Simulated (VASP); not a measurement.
# LaGe3Ir (I4mm) in VASP: elastic constants with LDA

Aim: the elastic constants of LaGe3Ir with LDA.

Program: VASP 6.6.1. These are calculated values, not measurements. Logs are shortened: lines on timing, memory, paths and dates and some standing lists are left out, and cuts for length are marked.

**1. The cell of the first run**

The structure is tetragonal, space group I4mm (No. 107). The conventional cell has a = 4.531 Å, b = 4.531 Å, c = 9.132 Å, α = 90.00°, β = 90.00°, γ = 90.00°. La (site symmetry 4mm) has 13 Ge at 3.16 to 3.43 Å and 5 Ir at 3.39 to 3.46 Å within 4.2 Å. Ge (site symmetry 2mm) has 2 Ir at 2.52 Å and 6 Ge at 2.54 to 3.20 Å and 4 La at 3.16 to 3.27 Å within 3.3 Å. Ge (site symmetry 4mm) has 1 Ir at 2.33 Å and 4 Ge at 2.54 Å within 3.1 Å. Within 3.1 Å of Ir (site symmetry 4mm) lie 5 Ge at 2.33 to 2.52 Å.

**2. Elastic constants, LDA**

INCAR reads:

```
PREC = Accurate ; ENCUT = 600
EDIFF = 1E-8 ; ISMEAR = 0
SIGMA = 0.1 ; LREAL = False
LASPH = True ; NELM = 100
ALGO = Normal ; ISIF = 3
LWAVE = False ; LCHARG = False
GGA = CA ; NBANDS = 39
IBRION = 6 ; NFREE = 2
POTIM = 0.015 ; NSW = 1
```

KPOINTS reads:

```
Automatic mesh
0
Gamma
  1 1 1
```

POSCAR reads:

```
LaGe3Ir
1.0
   -2.2654474760      2.2654474760      4.5659081489
    2.2654474760     -2.2654474760      4.5659081489
    2.2654474760      2.2654474760     -4.5659081489
La Ge Ir
1 3 1
Direct
    0.6066659965      0.6066659965      0.0000000000
    0.3478012667      0.8478012667      0.5000000000
    0.8478012667      0.3478012667      0.5000000000
   -0.0274189128     -0.0274189128      0.0000000000
    0.2281878730      0.2281878730      0.0000000000
```

Potentials or basis: VASP PAW LDA potentials, release 64 (La, Ge_d, Ir).

Started as:

```sh
cat potpaw_LDA.64/La/POTCAR potpaw_LDA.64/Ge_d/POTCAR potpaw_LDA.64/Ir/POTCAR > POTCAR
mpirun -np 1 vasp_std > vasp.out
```

OUTCAR:

```text
PREC = Accurate
   ENCUT = 600
   EDIFF = 1E-8
   ISMEAR = 0
   LREAL = False
   LASPH = True
   NELM = 100
   ISIF = 3
   GGA = CA
   IBRION = 6
   NFREE = 2
   POTIM = 0.015
   NSW = 1

 ion  position               nearest neighbor table
   1  0.607  0.607  0.000-   2 3.16   3 3.16   2 3.16   3 3.16   2 3.27   3 3.27   2 3.27   3 3.27
                             5 3.39   5 3.39   5 3.39   5 3.39   5 3.46
   2  0.348  0.848  0.500-   5 2.52   5 2.52   4 2.54   4 2.54   1 3.16   1 3.16   1 3.27   1 3.27

   3  0.848  0.348  0.500-   5 2.52   5 2.52   4 2.54   4 2.54   1 3.16   1 3.16   1 3.27   1 3.27

   4  0.973  0.973  0.000-   5 2.33   3 2.54   2 2.54   3 2.54   2 2.54
   5  0.228  0.228  0.000-   4 2.33   2 2.52   3 2.52   2 2.52   3 2.52   1 3.39   1 3.39   1 3.39
                             1 3.39   1 3.46

  LATTYP: Found a body centered tetragonal cell.
 ALAT       =     4.5308949520
 C/A-ratio  =     2.0154553117

  Lattice vectors:

 A1 = (  -2.2654474760,   2.2654474760,   4.5659081489)
 A2 = (   2.2654474760,  -2.2654474760,   4.5659081489)
 A3 = (   2.2654474760,   2.2654474760,  -4.5659081489)

Analysis of symmetry for initial positions (statically):
=====================================================================
 Subroutine PRICEL returns:
 Original cell was already a primitive cell.

 Routine SETGRP: Setting up the symmetry group for a
 body centered tetragonal supercell.

 Subroutine GETGRP returns: Found  8 space group operations
 (whereof  8 operations were pure point group operations)
 out of a pool of 16 trial point group operations.

The static configuration has the point symmetry C_4v.

Analysis of symmetry for dynamics (positions and initial velocities):
=====================================================================
 Subroutine PRICEL returns:
 Original cell was already a primitive cell.

 Routine SETGRP: Setting up the symmetry group for a
 body centered tetragonal supercell.

 Subroutine GETGRP returns: Found  8 space group operations
 (whereof  8 operations were pure point group operations)
 out of a pool of 16 trial point group operations.

[... 337 lines left out ...]
  energy without entropy =      -32.35436566  energy(sigma->0) =      -32.41078462

 E-fermi :   8.8482     XC(G=0): -11.9762

 val. band max:        8.8482084415   @ k =   0.0000   0.0000   0.0000
 cond. band min:       8.8482084556   @ k =   0.0000   0.0000   0.0000
 fundamental gap:      0.0000000141
 Fermi energy:         8.8482084486

 k-point     1 :       0.0000    0.0000    0.0000
  band No.  band energies     occupation
      1     -23.5651      2.00000
      2     -16.1112      2.00000
      3     -16.0922      2.00000
      4     -16.0922      2.00000
      5     -16.0789      2.00000
      6     -16.0711      2.00000
[... 63 lines left out ...]
  FREE ENERGIE OF THE ION-ELECTRON SYSTEM (eV)
  ---------------------------------------------------
  free  energy   TOTEN  =       -32.4672035774 eV

  energy  without entropy=      -32.3543656607  energy(sigma->0) =      -32.41078462

 INTERNAL STRAIN TENSORS FROM STRAINED CELLS
 ============================================

 INTERNAL STRAIN TENSOR FOR ION    1 for displacements in x,y,z  (eV/Angst):
          X           Y           Z          XY          YZ          ZX
  --------------------------------------------------------------------------------
  x     0.00000    -0.00000    -0.00000     0.00000    -0.00000     7.43158
  y     0.00000     0.00000    -0.00000     0.00000     7.46542    -0.00000
  z     7.81040     7.81170    -0.62453     0.00635     0.00028    -0.00163

 INTERNAL STRAIN TENSORS FROM DISPLACED ATOMS
 ============================================

 INTERNAL STRAIN TENSOR FOR ION    1 for displacements in x,y,z  (eV/Angst):
          X           Y           Z          XY          YZ          ZX
  --------------------------------------------------------------------------------
  x     0.00000     0.00000     0.00000     0.00000     0.00000     7.44647
  y     0.00000     0.00000     0.00000     0.00000     7.44648     0.00000
  z     7.77481     7.77481    -0.72509     0.00000     0.00000     0.00000

 INTERNAL STRAIN TENSOR FOR ION    5 for displacements in x,y,z  (eV/Angst):
          X           Y           Z          XY          YZ          ZX
  --------------------------------------------------------------------------------
  x     0.00000     0.00000     0.00000     0.00000     0.00000    12.42335
  y     0.00000     0.00000     0.00000     0.00000    12.42331     0.00000
  z     6.81485     6.81485   -17.61567     0.00000     0.00000     0.00000

 Eigenvectors and eigenvalues of the dynamical matrix
 ----------------------------------------------------

   1 f  =    7.813849 THz    49.095863 2PiTHz  260.641956 cm-1    32.315469 meV
             X         Y         Z           dx          dy          dz
      0.000000  0.000000  5.539962     0.013872    0.148395   -0.000000
      2.265447  0.000000  3.176057     0.000436   -0.758898   -0.000000
      0.000000  2.265447  3.176057    -0.070941    0.004662    0.000000
      0.000000  0.000000  8.881432     0.058465    0.625436   -0.000000
      0.000000  0.000000  2.083770    -0.004382   -0.046878   -0.000000
[... 105 lines left out ...]
  15 f/i=    4.861530 THz    30.545897 2PiTHz  162.163200 cm-1    20.105665 meV
             X         Y         Z           dx          dy          dz
      0.000000  0.000000  5.539962     0.000000    0.000000   -0.000000
      2.265447  0.000000  3.176057    -0.000000   -0.000000    0.707107
      0.000000  2.265447  3.176057     0.000000   -0.000000   -0.707107
      0.000000  0.000000  8.881432     0.000000   -0.000000   -0.000000
      0.000000  0.000000  2.083770    -0.000000    0.000000    0.000000

--------------------------------------------------------------------------------------------------------

 ELASTIC MODULI CONTR FROM IONIC RELAXATION (kBar)
 Direction    XX          YY          ZZ          XY          YZ          ZX
 --------------------------------------------------------------------------------
 XX        -313.4824   -313.4824    263.7817      0.0000     -0.0000      0.0000
 YY        -313.4824   -313.4824    263.7817      0.0000      0.0000     -0.0000
 ZZ         263.7817    263.7817   -640.1367      0.0000     -0.0000     -0.0000
 XY           0.0000      0.0000      0.0000      0.0000      0.0000      0.0000
 YZ          -0.0000      0.0000     -0.0000      0.0000  -1579.8487     -0.0000
 ZX           0.0000     -0.0000     -0.0000      0.0000     -0.0000  -1579.8503
 --------------------------------------------------------------------------------

 TOTAL ELASTIC MODULI (kBar)
 Direction    XX          YY          ZZ          XY          YZ          ZX
 --------------------------------------------------------------------------------
 XX        2763.1521   -213.6783    631.8282      0.0000     -0.0000      0.0000
 YY        -213.6783   2763.1521    631.8282      0.0000      0.0000     -0.0000
 ZZ         631.8282    631.8282   1813.1408      0.0000     -0.0000     -0.0000
 XY           0.0000      0.0000      0.0000  -7790.1716      0.0000      0.0000
 YZ          -0.0000      0.0000     -0.0000      0.0000  -1638.9161     -0.0000
 ZX           0.0000     -0.0000     -0.0000      0.0000     -0.0000  -1638.9169
 --------------------------------------------------------------------------------
```

OSZICAR:

```text
N       E                     dE             d eps       ncg     rms          rms(c)
DAV:   1     0.660967577141E+03    0.66097E+03   -0.28199E+04    93   0.423E+03
DAV:   2     0.125092763704E+03   -0.53587E+03   -0.48855E+03    78   0.890E+02
DAV:   3    -0.162136832135E+02   -0.14131E+03   -0.13249E+03    78   0.272E+02
[... 408 lines left out ...]
DAV:   6    -0.324672046981E+02    0.30110E-05   -0.75331E-05   116   0.632E-02    0.120E-02
DAV:   7    -0.324672035009E+02    0.11972E-05   -0.85125E-06   140   0.216E-02    0.633E-03
DAV:   8    -0.324672035807E+02   -0.79808E-07   -0.13526E-06   100   0.861E-03    0.117E-03
DAV:   9    -0.324672035781E+02    0.25902E-08   -0.17623E-07   116   0.464E-03    0.641E-04
DAV:  10    -0.324672035774E+02    0.72396E-09   -0.14009E-08    60   0.119E-03
  31 F= -.32467204E+02 E0= -.32410785E+02  d E =-.112838E+00
```

stdout:

```text
POSCAR found type information on POSCAR LaGeIr
 POSCAR found :  3 types and       5 ions
 scaLAPACK will be used
 LDA part: xc-table for (Slater(with rela. corr.)+CA(PZ))
 , standard interpolation
 POSCAR, INCAR and KPOINTS ok, starting setup
 FFT: planning ... GRIDC
 FFT: planning ... GRID_SOFT
 FFT: planning ... GRID
 WAVECAR not read
 entering main loop
 Found     9 degrees of freedom:
 Adding 6 more for cell shape distortion
 Finite differences POTIM= 0.01500 DOF=  15
 bond charge predicted
 Finite differences progress:
 bond charge predicted
 Finite differences progress:
 bond charge predicted
 Finite differences progress:
 bond charge predicted
 Finite differences progress:
 bond charge predicted
 Finite differences progress:
 bond charge predicted
 Finite differences progress:
 bond charge predicted
 Finite differences progress:
 bond charge predicted
 Finite differences progress:
 bond charge predicted
 Finite differences progress:
 bond charge predicted
 Finite differences progress:
 bond charge predicted
 Finite differences progress:
[... 20 lines left out ...]
 bond charge predicted
 Finite differences progress:
 bond charge predicted
 Finite differences progress:
 bond charge predicted
 Finite differences progress:
 bond charge predicted
 Finite differences progress:
 bond charge predicted
 Finite differences progress:
 bond charge predicted
 Finite differences progress:
 bond charge predicted
 Finite differences progress:
 bond charge predicted
 Finite differences progress:
 bond charge predicted
 Finite differences progress:
```

Run time: 5.9 min. Hardware: 1 thread of Intel Xeon Platinum 8375C at 2.90GHz (Ice Lake), shared host; peak memory 0.29 GiB.

What came out:

```
Voigt bulk modulus            : 105 GPa
Highest phonon frequency at Γ : 261 cm⁻¹
Most unstable mode            : 162i cm⁻¹
```

Phonon frequencies in cm⁻¹ (negative: imaginary):
| q point | frequencies |
| --- | --- |
| (0.000, 0.000, 0.000) | -162 -51 -51 0 0 0 73 73 103 202 213 213 256 261 261 |

Elastic tensor in Voigt notation (GPa, in the Cartesian axes of the cell as first typed):
```
 277  -21   64    0    0    0
 -21  277   64    0    0    0
  64   64  182    0    0    0
   0    0    0 -164    0    0
   0    0    0    0 -164    0
   0    0    0    0    0 -779
```

Clamped-ion elastic tensor (GPa):
```
 308   10   37    0    0    0
  10  308   37    0    0    0
  37   37  246    0    0    0
   0    0    0   -6    0    0
   0    0    0    0   -6    0
   0    0    0    0    0 -779
```

Pressure term: the cell is under a pressure of 0.51 GPa, the mean of the first three numbers on OUTCAR's first "in kB" line. By the convention of its IBRION = 6 tables, VASP leaves the pressure out of the nine constants of the upper-left block (C11, C12, …, C33). The slopes of stress against strain, which give the moduli and decide stability, include it. So 0.51 GPa was added to those nine, and the others, such as C44, are unchanged. That makes C11 277 GPa in place of 276. The table in the OUTCAR excerpt is as VASP printed it.

Caveat: the k points lie up to 1.55 Å⁻¹ apart; some modes are imaginary; the elastic tensor has a negative eigenvalue, so either the cell is unstable as it stands or the mesh is too thin; spin-orbit coupling is left out, which moves the levels of the heavy elements.
